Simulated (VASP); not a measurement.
# CaBr (P6_3mc) in VASP: reference runs

Aim: a first look at CaBr with PBE, on the cell as given and on a disturbed one.

All numbers are computed with VASP 6.6.1; they aren't measurements. Logs are shortened: lines on timing, memory, paths and dates and some standing lists are left out, and cuts for length are marked.

### 1 The structure

Symmetry: P6_3mc, No. 186, hexagonal system. Conventional cell: a = 4.084 Å, b = 4.084 Å, c = 9.672 Å, α = 90.00°, β = 90.00°, γ = 120.00°. Br (site symmetry 3m) is surrounded by 4 Ca at 2.96 to 3.01 Å. Ca (site symmetry 3m) is surrounded by 4 Br at 2.96 to 3.01 Å.

The cell comes from a database or a generator and needn't be the stable form of this composition.

### 2 Single point, PBE

Input file INCAR:

```
PREC = Accurate
ENCUT = 520
EDIFF = 1E-7
ISMEAR = -1
SIGMA = 0.05
LREAL = False
LASPH = True
NELM = 60
ALGO = Normal
ISIF = 2
LWAVE = False
LCHARG = False
GGA = PE
NBANDS = 25
```

Input file KPOINTS:

```
regular mesh
0
Gamma
  8 8 3
```

Input file POSCAR:

```
CaBr
1.0
    4.0841480343      0.0000000000      0.0000000000
   -2.0420740171      3.5369759505      0.0000000000
    0.0000000000      0.0000000000      9.6721260000
Br Ca
2 2
Direct
    0.6666666667      0.3333333333      0.5344880000
    0.3333333333      0.6666666667      0.0344880000
    0.6666666667      0.3333333333      0.8405120000
    0.3333333333      0.6666666667      0.3405120000
```

Potentials or basis: VASP PAW PBE potentials, release 64 (Br, Ca_sv).

On the command line:

```sh
$ cat potpaw_PBE.64/Br/POTCAR potpaw_PBE.64/Ca_sv/POTCAR > POTCAR
$ mpirun -np 1 vasp_std > vasp.out
```

OUTCAR:

```text
PREC = Accurate
   ENCUT = 520
   EDIFF = 1E-7
   ISMEAR = -1
   LREAL = False
   LASPH = True
   NELM = 60
   ISIF = 2
   GGA = PE

 ion  position               nearest neighbor table
   1  0.667  0.333  0.534-   3 2.96
   2  0.333  0.667  0.034-   4 2.96
   3  0.667  0.333  0.841-   1 2.96
   4  0.333  0.667  0.341-   2 2.96

  LATTYP: Found a hexagonal cell.
 ALAT       =     4.0841480343
 C/A-ratio  =     2.3682114161

  Lattice vectors:

 A1 = (   4.0841480343,   0.0000000000,   0.0000000000)
 A2 = (  -2.0420740171,   3.5369759505,   0.0000000000)
 A3 = (   0.0000000000,   0.0000000000,   9.6721260000)

Analysis of symmetry for initial positions (statically):
=====================================================================
 Subroutine PRICEL returns:
 Original cell was already a primitive cell.

 Routine SETGRP: Setting up the symmetry group for a
 hexagonal supercell.

 Subroutine GETGRP returns: Found 12 space group operations
 (whereof  6 operations were pure point group operations)
 out of a pool of 24 trial point group operations.

The static configuration has the point symmetry C_3v.
 The point group associated with its full space group is C_6v.

Analysis of symmetry for dynamics (positions and initial velocities):
=====================================================================
 Subroutine PRICEL returns:
 Original cell was already a primitive cell.

 Routine SETGRP: Setting up the symmetry group for a
 hexagonal supercell.

 Subroutine GETGRP returns: Found 12 space group operations
 (whereof  6 operations were pure point group operations)
 out of a pool of 24 trial point group operations.

The dynamic configuration has the point symmetry C_3v.
 The point group associated with its full space group is C_6v.

 Subroutine INISYM returns: Found 12 space group operations
 (whereof  6 operations are pure point group operations),
 and found     1 'primitive' translations

----------------------------------------------------------------------------------------

                                     Primitive cell

  volume of cell :     139.7190

  direct lattice vectors                    reciprocal lattice vectors
[... 79 lines left out ...]
   ICHARG =      2    charge: 1-file 2-atom 10-const
   ISPIN  =      1    spin polarized calculation?
   LNONCOLLINEAR =      F non collinear calculations
   LSORBIT =      F    spin-orbit coupling
   LASPH  =      T    aspherical Exc in radial PAW
   ENCUT  =  520.0 eV  38.22 Ry    6.18 a.u.   7.59  7.59 17.98*2*pi/ulx,y,z
   NELM   =     60;   NELMIN=  2; NELMDL= -5     # of ELM steps
   EDIFF  = 0.1E-06   stopping-criterion for ELM
   LREAL  =      F    real-space projection
   EDIFFG = 0.1E-05   stopping-criterion for IOM
   NSW    =      0    number of steps for IOM
   IBRION =     -1    ionic relax: 0-MD 1-quasi-New 2-CG
   NFREE  =      0    steps in history (QN), initial steepest desc. (CG)
   ISIF   =      2    stress and relaxation
   ISYM   =      2    0-nonsym 1-usesym 2-fastsym
   POTIM  = 0.5000    time-step for ionic-motion
   TEBEG  =    0.0;   TEEND  =   0.0 temperature during run
   PSTRESS=    0.0 pullay stress
   NELECT =      34.0000    total number of electrons
   NUPDOWN=      -1.0000    fix difference up-down
   EMIN   =  10.00;   EMAX   =-10.00  energy-range for DOS
   EFERMI =   0.00;   METHOD = LEGACY
   ISMEAR =    -1;   SIGMA  =   0.05  broadening in eV -4-tet -1-fermi 0-gaus
   EFERMI_NEDOS =   21; number of points for ismear=-14 and -15
   IALGO  =     38    algorithm
   IMIX   =      4    mixing-type and parameters
     AMIX     =   0.40;   BMIX     =  1.00
     AMIX_MAG =   1.60;   BMIX_MAG =  1.00
  volume/ion in A,a.u.               =      34.93       235.72
  Fermi-wavevector in a.u.,A,eV,Ry     =   1.022075  1.931441 14.213144  1.044637
  Thomas-Fermi vector in A             =   2.155734
   LORBIT       =      0    0 simple, 1 ext, 2 COOP (PROOUT), +10 PAW based schemes
   GGA     = PE    functional components
   LHFCALC =     F    Hartree Fock is set to
   AEXX    =    0.0000 exact exchange contribution
   IVDW    =     0    specifies the selected vdW correction
   LEPSILON=     F    determine dielectric tensor
   LRPA    =     F    only Hartree local field effects (RPA)
 non-spin polarized calculation
  energy-cutoff  :      520.00
  volume of cell :      139.72
 maximum number of plane-waves:      3795
   NGX = 15   NGY = 15   NGZ = 35

 number of electron      33.9999991 magnetization

 Free energy of the ion-electron system (eV)
  ---------------------------------------------------
  ext. energy  EPLUGINS =         0.00000000
  ---------------------------------------------------
  free energy    TOTEN  =       -12.01685546 eV

  energy without entropy =      -11.97490442  energy(sigma->0) =      -11.99587994

 E-fermi :   3.1530     XC(G=0):  -7.9680

 val. band max:        3.1072074265   @ k =   0.2500   0.1250   0.3333
 cond. band min:       3.1591995383   @ k =   0.2500   0.1250   0.0000
 fundamental gap:      0.0519921118
 Fermi energy:         3.1530337344

 k-point     1 :       0.0000    0.0000    0.0000
  band No.  band energies     occupation
      1     -39.3744      2.00000
      2     -39.3741      2.00000
      3     -20.3893      2.00000
      4     -20.3613      2.00000
      5     -20.3612      2.00000
      6     -20.3612      2.00000
[... 549 lines left out ...]
     24       5.9492      0.00000
     25       6.3519      0.00000

------------------------ aborting loop because EDIFF is reached ----------------------------------------

  FORCE on cell =-STRESS in cart. coord.  units (eV):
  Direction    XX          YY          ZZ          XY          YZ          ZX
  --------------------------------------------------------------------------------------
  -------------------------------------------------------------------------------------
  Total        0.2609476      0.2609476      1.0513683      0.0000000      0.0000000      0.0000000
  in kB        2.9923225      2.9923225     12.0561858      0.0000000      0.0000000      0.0000000
  external PRESSURE =       6.0136103 kB  Pullay stress =       0.0000000 kB

 VOLUME and BASIS-vectors are now :
 -----------------------------------------------------------------------------
  energy-cutoff  :      520.00
  volume of cell :      139.72
      direct lattice vectors                 reciprocal lattice vectors
     4.084148034  0.000000000  0.000000000     0.244849107  0.141363698  0.000000000
    -2.042074017  3.536975951  0.000000000     0.000000000  0.282727396  0.000000000
     0.000000000  0.000000000  9.672126000     0.000000000  0.000000000  0.103389886

 POSITION                                       TOTAL-FORCE (eV/Angst)
 -----------------------------------------------------------------------------------
      2.04207      1.17899      5.16964         0.000000     -0.000000      0.131065
     -0.00000      2.35798      0.33357        -0.000000      0.000000      0.131065
      2.04207      1.17899      8.12954        -0.000000      0.000000     -0.131065
     -0.00000      2.35798      3.29347        -0.000000     -0.000000     -0.131065
 -----------------------------------------------------------------------------------
    total drift:                               -0.000000      0.000000     -0.000385

  FREE ENERGIE OF THE ION-ELECTRON SYSTEM (eV)
  ---------------------------------------------------
  free  energy   TOTEN  =       -12.0168554568 eV

  energy  without entropy=      -11.9749044150  energy(sigma->0) =      -11.99587994
```

stdout:

```text
POSCAR found type information on POSCAR BrCa
 POSCAR found :  2 types and       4 ions
 scaLAPACK will be used
 LDA part: xc-table for (Slater+PW92), standard interpolation
 POSCAR, INCAR and KPOINTS ok, starting setup
 FFT: planning ... GRIDC
 FFT: planning ... GRID_SOFT
 FFT: planning ... GRID
 WAVECAR not read
 entering main loop
```

Run time: 61 s. Hardware: 1 thread of Intel Xeon 6975P-C (Granite Rapids), shared host; peak memory 0.26 GiB.

Results:

```yaml
Free_energy: -12.0169 eV
Pressure: 0.6 GPa
Largest_force: 0.131 eV/Å
Band_gap_on_the_k_mesh: none (metal or under the smearing width)
```

Forces in eV/Å, atoms in the order of the input:
```
Br   0.000  0.000  0.131
Br   0.000  0.000  0.131
Ca   0.000  0.000 -0.131
Ca   0.000  0.000 -0.131
```

Stress tensor (GPa, compression positive):
```
0.30 0.00 0.00
0.00 0.30 0.00
0.00 0.00 1.21
```

Levels at points of the mesh, in eV from the Fermi level:
| k point | band 14 | band 15 | band 16 | band 17 | band 18 | band 19 | band 20 | band 21 |
| --- | --- | --- | --- | --- | --- | --- | --- | --- |
| (0.00, 0.00, 0.00) | -4.23 | -4.15 | -4.15 | -1.73 | -0.05 | 1.85 | 1.85 | 2.00 |
| (0.50, 0.00, 0.00) | -5.26 | -4.59 | -4.49 | 0.05 | 0.17 | 0.96 | 1.04 | 1.99 |

### 3 Single point, PBE (atoms moved at random, drawn with an rms of 0.05 Å)

Input file INCAR:

```
SYSTEM = CaBr
PREC = Accurate ; ENCUT = 520
EDIFF = 1E-7 ; ISMEAR = -1
SIGMA = 0.05 ; LREAL = .False.
LASPH = .True. ; NELM = 60
ALGO = Normal ; ISIF = 2
LWAVE = .False. ; LCHARG = .False.
GGA = PE ; NBANDS = 25
```

Input file KPOINTS:

```
Automatic mesh
0
Gamma
  8 8 3
  0 0 0
```

Input file POSCAR:

```
CaBr
1.0
    4.0841480343      0.0000000000      0.0000000000
   -2.0420740171      3.5369759505      0.0000000000
    0.0000000000      0.0000000000      9.6721260000
Br Ca
2 2
Direct
    0.6794050000      0.3530310000      0.5348760000
    0.3316610000      0.6642040000      0.0356100000
    0.6750890000      0.3322420000      0.8452180000
    0.3320800000      0.6712360000      0.3384350000
```

Potentials or basis: VASP PAW PBE potentials, release 64 (Br, Ca_sv).

On the command line:

```sh
$ cat potpaw_PBE.64/Br/POTCAR potpaw_PBE.64/Ca_sv/POTCAR > POTCAR
$ mpirun -np 1 vasp_std > vasp.out
```

OUTCAR:

```text
SYSTEM = CaBr
   PREC = Accurate
   ENCUT = 520
   EDIFF = 1E-7
   ISMEAR = -1
   LREAL = .False.
   LASPH = .True.
   NELM = 60
   ISIF = 2
   GGA = PE

 ion  position               nearest neighbor table
   1  0.679  0.353  0.535-
   2  0.332  0.664  0.036-   4 2.93   3 2.96
   3  0.675  0.332  0.845-   2 2.96
   4  0.332  0.671  0.338-   2 2.93

  LATTYP: Found a hexagonal cell.
 ALAT       =     4.0841480343
 C/A-ratio  =     2.3682114161
[... 867 lines left out ...]

  FORCE on cell =-STRESS in cart. coord.  units (eV):
  Direction    XX          YY          ZZ          XY          YZ          ZX
  --------------------------------------------------------------------------------------
  -------------------------------------------------------------------------------------
  Total        0.3304691      0.2543547      1.0825715      0.0587974     -0.0399014      0.0184349
  in kB        3.7895351      2.9167210     12.4139972      0.6742384     -0.4575545      0.2113959
  external PRESSURE =       6.3734177 kB  Pullay stress =       0.0000000 kB

 VOLUME and BASIS-vectors are now :
 -----------------------------------------------------------------------------
  energy-cutoff  :      520.00
  volume of cell :      139.72
      direct lattice vectors                 reciprocal lattice vectors
     4.084148034  0.000000000  0.000000000     0.244849107  0.141363698  0.000000000
    -2.042074017  3.536975951  0.000000000     0.000000000  0.282727396  0.000000000
     0.000000000  0.000000000  9.672126000     0.000000000  0.000000000  0.103389886

 POSITION                                       TOTAL-FORCE (eV/Angst)
 -----------------------------------------------------------------------------------
      2.05388      1.24866      5.17339        -0.020189     -0.042040      0.124555
     -0.00180      2.34927      0.34442         0.033522      0.009995      0.166535
      2.07870      1.17513      8.17505        -0.034859     -0.001598     -0.306064
     -0.01445      2.37415      3.27339         0.021526      0.033642      0.014974
 -----------------------------------------------------------------------------------
    total drift:                               -0.000280      0.000056     -0.000550

  FREE ENERGIE OF THE ION-ELECTRON SYSTEM (eV)
  ---------------------------------------------------
  free  energy   TOTEN  =       -12.0079670895 eV

  energy  without entropy=      -11.9656476444  energy(sigma->0) =      -11.98680737
```

OSZICAR:

```text
N       E                     dE             d eps       ncg     rms          rms(c)
DAV:   1     0.297156710126E+03    0.29716E+03   -0.15821E+04  4916   0.121E+03
DAV:   2     0.130927982023E+02   -0.28406E+03   -0.27437E+03  5653   0.327E+02
DAV:   3    -0.108772945941E+02   -0.23970E+02   -0.23700E+02  8052   0.785E+01
DAV:   4    -0.120714719618E+02   -0.11942E+01   -0.11881E+01  7887   0.166E+01
DAV:   5    -0.121175385448E+02   -0.46067E-01   -0.46053E-01  7280   0.227E+00    0.630E+00
DAV:   6    -0.120102796628E+02    0.10726E+00   -0.23141E-01  6560   0.252E+00    0.371E+00
DAV:   7    -0.120089676177E+02    0.13120E-02   -0.23144E-01  6568   0.274E+00    0.562E-01
DAV:   8    -0.120083804180E+02    0.58720E-03   -0.50308E-02  6683   0.765E-01    0.287E-01
DAV:   9    -0.120076421941E+02    0.73822E-03   -0.11212E-02  6373   0.416E-01    0.660E-02
DAV:  10    -0.120078524293E+02   -0.21024E-03   -0.49568E-04  9435   0.103E-01    0.335E-02
DAV:  11    -0.120079433770E+02   -0.90948E-04   -0.65544E-05  6376   0.433E-02    0.144E-02
DAV:  12    -0.120079665396E+02   -0.23163E-04   -0.31082E-05  6556   0.293E-02    0.374E-03
DAV:  13    -0.120079670535E+02   -0.51389E-06   -0.12040E-06  7208   0.590E-03    0.137E-03
DAV:  14    -0.120079670895E+02   -0.36057E-07   -0.25227E-07  5776   0.302E-03
   1 F= -.12007967E+02 E0= -.11986807E+02  d E =-.423194E-01
```

It took 4.5 min on 1 thread of Intel Xeon 6975P-C (Granite Rapids), shared host; peak memory 0.45 GiB.

Results:

- Free energy: -12.0080 eV
- Pressure: 0.6 GPa
- Largest force: 0.308 eV/Å
- Band gap on the k mesh: none (metal or under the smearing width)

Forces in eV/Å, atoms in the order of the input:
```
Br  -0.020 -0.042  0.125
Br   0.034  0.010  0.167
Ca  -0.035 -0.002 -0.306
Ca   0.022  0.034  0.015
```
